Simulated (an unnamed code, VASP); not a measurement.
# ZnSe (Stilleite) in two plane-wave programs, part 2 of 2

Aim: how closely do two programs agree when they are given the same cell, functional and k mesh? The cell is taken from a series of runs on this material, whose earlier steps may have relaxed, scaled, displaced or heated it; both programs get it as it stands.

VASP 6.6.1 and the unnamed code.

So far: The structure; the unnamed code: zone-centre phonons, LDA; VASP: zone-centre phonons, LDA.

### 3. VASP: zone-centre phonons, LDA (continued)

Level of this step: LDA; plane waves and PAW (Zn, Se) (VASP).

Numbers of over 12 decimals in the logs are rounded to 6 here.

From OUTCAR (step 3):

```text
ion  position               nearest neighbor table
   1  0.999  0.999  0.001-   2 2.41   2 2.41   2 2.42   2 2.42
   2  0.751  0.751  0.749-   1 2.41   1 2.41   1 2.42   1 2.42

  LATTYP: Found a body centered orthorhombic cell.
 ALAT       =     3.9371880216
 B/A-ratio  =     1.0098777690
 C/A-ratio  =     1.4052316411

 Subroutine GETGRP returns: Found  4 space group operations
 (whereof  4 operations were pure point group operations)

The static configuration has the point symmetry C_2v.

 Found    280 irreducible k-points:

   k-points           NKPTS =    280   k-points in BZ     NKDIM =    280   number of bands    NBANDS=     15

   dimension x,y,z NGX =    30 NGY =   30 NGZ =   30
   dimension x,y,z NGXF=    60 NGYF=   60 NGZF=   60

   ENCUT  =  500.0 eV  36.75 Ry    6.06 a.u.   7.17  7.17  7.25*2*pi/ulx,y,z

   NELECT =      18.0000    total number of electrons

 k-points in reciprocal lattice and weights: Automatic mesh
   0.00000000  0.00000000  0.00000000       0.001
   0.08333333  0.00000000 -0.00000000       0.002
   0.16666667  0.00000000 -0.00000000       0.002
   0.25000000 -0.00000000 -0.00000000       0.002
   0.33333333  0.00000000  0.00000000       0.002
   0.41666667 -0.00000000  0.00000000       0.002
   0.50000000 -0.00000000 -0.00000000       0.001
   0.08333333  0.08333333  0.00000000       0.001
   0.16666667  0.08333333  0.00000000       0.002
[...]
0.25000000  0.25000000  0.50000000       0.001
  -0.25000000  0.25000000  0.50000000       0.001

 average (electrostatic) potential at core
       1 -37.8824       2 -61.8342

  Total       -0.0129435     -0.0129435      0.1008335     -0.1141215     -0.0000000     -0.0000000
  in kB       -0.4788677     -0.4788677      3.7305255     -4.2221413     -0.0000000     -0.0000000
  external PRESSURE =       0.9242633 kB  Pullay stress =       0.0000000 kB

  energy-cutoff  :      500.00
  volume of cell :       43.31
      direct lattice vectors                 reciprocal lattice vectors
     0.013749915  2.797762264  2.766330593    -0.179596905  0.179596905  0.180744847
     2.797762264  0.013749915  2.766330593     0.179596905 -0.179596905  0.180744847
     2.811512180  2.811512180  0.000000000     0.177840240  0.177840240 -0.180744847

 POSITION                                       TOTAL-FORCE (eV/Angst)
 -----------------------------------------------------------------------------------
      2.81151      2.81151      5.52781        -0.000000     -0.000000     -0.001705
      4.21727      4.21727      4.15435         0.000000      0.000000      0.001705
 -----------------------------------------------------------------------------------
    total drift:                               -0.000000     -0.000000     -0.000730

 Eigenvectors and eigenvalues of the dynamical matrix
 ----------------------------------------------------

   1 f  =    6.570793 THz    41.285511 2PiTHz  219.178068 cm-1    27.174605 meV
             X         Y         Z           dx          dy          dz
      2.811512  2.811512  5.527811     0.521637   -0.521637    0.000000
      4.217268  4.217268  4.154346    -0.477383    0.477383   -0.000000

   2 f  =    6.522872 THz    40.984414 2PiTHz  217.579592 cm-1    26.976419 meV
             X         Y         Z           dx          dy          dz
      2.811512  2.811512  5.527811     0.521829    0.521829    0.000000
      4.217268  4.217268  4.154346    -0.477173   -0.477173   -0.000000

   3 f  =    6.514319 THz    40.930671 2PiTHz  217.294281 cm-1    26.941045 meV
             X         Y         Z           dx          dy          dz
      2.811512  2.811512  5.527811     0.000000    0.000000   -0.737434
      4.217268  4.217268  4.154346    -0.000000   -0.000000    0.675419

   4 f/i=    0.015671 THz     0.098465 2PiTHz    0.522735 cm-1     0.064811 meV
             X         Y         Z           dx          dy          dz
      2.811512  2.811512  5.527811    -0.477173   -0.477173    0.000000
      4.217268  4.217268  4.154346    -0.521829   -0.521829    0.000000

   5 f/i=    0.018434 THz     0.115827 2PiTHz    0.614905 cm-1     0.076238 meV
             X         Y         Z           dx          dy          dz
      2.811512  2.811512  5.527811     0.477383   -0.477383   -0.000000
      4.217268  4.217268  4.154346     0.521637   -0.521637   -0.000000

   6 f/i=    0.020896 THz     0.131295 2PiTHz    0.697026 cm-1     0.086420 meV
             X         Y         Z           dx          dy          dz
      2.811512  2.811512  5.527811    -0.000000   -0.000000   -0.675419
      4.217268  4.217268  4.154346    -0.000000   -0.000000   -0.737434

 ELASTIC MODULI CONTR FROM IONIC RELAXATION (kBar)
 Direction    XX          YY          ZZ          XY          YZ          ZX
 --------------------------------------------------------------------------------
 XX          -0.1679     -0.1679     -0.2202      6.1376      0.0000      0.0000
 YY          -0.1679     -0.1679     -0.2202      6.1376      0.0000      0.0000
 ZZ          -0.2202     -0.2202     -0.2888      8.0496     -0.0000     -0.0000
 XY           6.1376      6.1376      8.0496   -224.3436     -0.0000     -0.0000
 YZ           0.0000      0.0000     -0.0000     -0.0000   -225.3011      5.7290
 ZX           0.0000      0.0000     -0.0000     -0.0000      5.7290   -217.1347
 --------------------------------------------------------------------------------
```

### 4. Side by side

Known differences besides the potentials themselves: the two LDA forms differ slightly; fixed occupations in the unnamed code, narrow Gaussian smearing in VASP; the data sets hold 28 valence electrons in the unnamed code (on its PAW soft_1 files) and 18 in VASP; the cutoff is 420 eV in the unnamed code and 500 eV in VASP; VASP's log shows a relativistic correction to its local exchange, the unnamed code's none. Total energies have different zeros and are not compared.

The two programs side by side:

| quantity | unnamed code | VASP | difference |
| --- | --- | --- | --- |
| optical mode 1 (cm⁻¹) | 215.7 | 217.3 | -0.74 % |
| optical mode 2 (cm⁻¹) | 215.7 | 217.6 | -0.85 % |
| optical mode 3 (cm⁻¹) | 217.5 | 219.2 | -0.75 % |

Modes are paired by rising frequency, not by their patterns, so a pair may set unlike modes beside each other; they are those without the splitting of longitudinal modes.

### 5. Results

```
r.m.s. difference of the optical zone-centre modes, each program's sorted by frequency (zone-centre phonons, LDA) : 1.7 cm⁻¹
difference in optical mode 2 (zone-centre phonons, LDA)                                                           : -0.9 %
```

The r.m.s. difference of the optical zone-centre modes, each program's sorted by frequency is 1.7 cm⁻¹ (zone-centre phonons, LDA). The data sets hold unlike numbers of valence electrons (28 in the unnamed code and 18 in VASP), so part of the differences may come from the potentials. Among the rows given in per cent, the largest difference of the zone-centre phonons, LDA pair is in optical mode 2, -0.9 %. Such differences can come from data sets, numerical settings and the points named under the comparisons, not from the functional's error against experiment.

Run times and hardware (DFPT phonons, LDA, ZnSe, 2 atoms, k-mesh 12×12×12), on shared hosts:

| program | cutoff | hardware | wall time |
| --- | --- | --- | --- |
| VASP | 500 eV | 2 MPI ranks of Intel Xeon Platinum 8488C (Sapphire Rapids) | not given |
| unnamed code | 420 eV | 4 threads of Arm Neoverse V1 | 60 s |

[Lines on the potential files, build, host, timing and source positions are cut from VASP's logs without a mark.]

[Logs are printed without paths, hosts, clocks, repeated set-up lines and the standing remarks that a program may print on its own settings, such as how far it seeks lower states.]

[Hosts, paths, dates, database ids (printed as entryN), source tags and the programs' standing remarks are cut or masked in the printed files.]

[VASP runs that did not converge can be left out without a line of their own.]
